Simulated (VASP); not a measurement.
## IrRu: single point with PBEsol

IrRu:

```xyz
2
Lattice="2.7087 0.0000 0.0000 -1.3544 2.3458 0.0000 0.0000 0.0000 4.3131" Properties=species:S:1:pos:R:3 pbc="T T T"
Ru    1.3544    0.7819    0.0000
Ir    0.0000    0.0000    2.1566
```

* Program: VASP 6.6.1
* Task: single point
* Functional: PBEsol
* Potentials or basis: VASP PAW PBE potentials, release 64 (Ru_pv, Ir)
* Cutoff: 500 eV
* k mesh: 9 × 9 × 5
* Occupations: gaussian, width 0.1 eV
* Spin: no spin polarisation
* Dipole correction: no
* Further INCAR settings: ALGO = Normal; EDIFF = 1e-06; NBANDS = 18

```yaml
Pressure: 0.5 GPa
Band_gap_on_the_k_mesh: zero (an odd number of electrons rules out a gap without spin polarisation)
```

Levels at points of the mesh, in eV from the Fermi level:
```csv
k point,band 7,band 8,band 9,band 10,band 11,band 12,band 13,band 14,band 15,band 16
"(0.00, 0.00, 0.00)",-3.71,-3.25,-2.43,-2.43,-2.14,-2.14,0.08,0.65,0.65,8.83
```

Run time: 16 s on 1 thread of Intel(R) Xeon(R) Processor (Emerald Rapids) (shared host), peak memory 0.15 GiB.

Caveat: the PAW data sets were made with another functional, which shifts forces and pressure a little; spin-orbit coupling is left out, which moves the levels of the heavy elements.
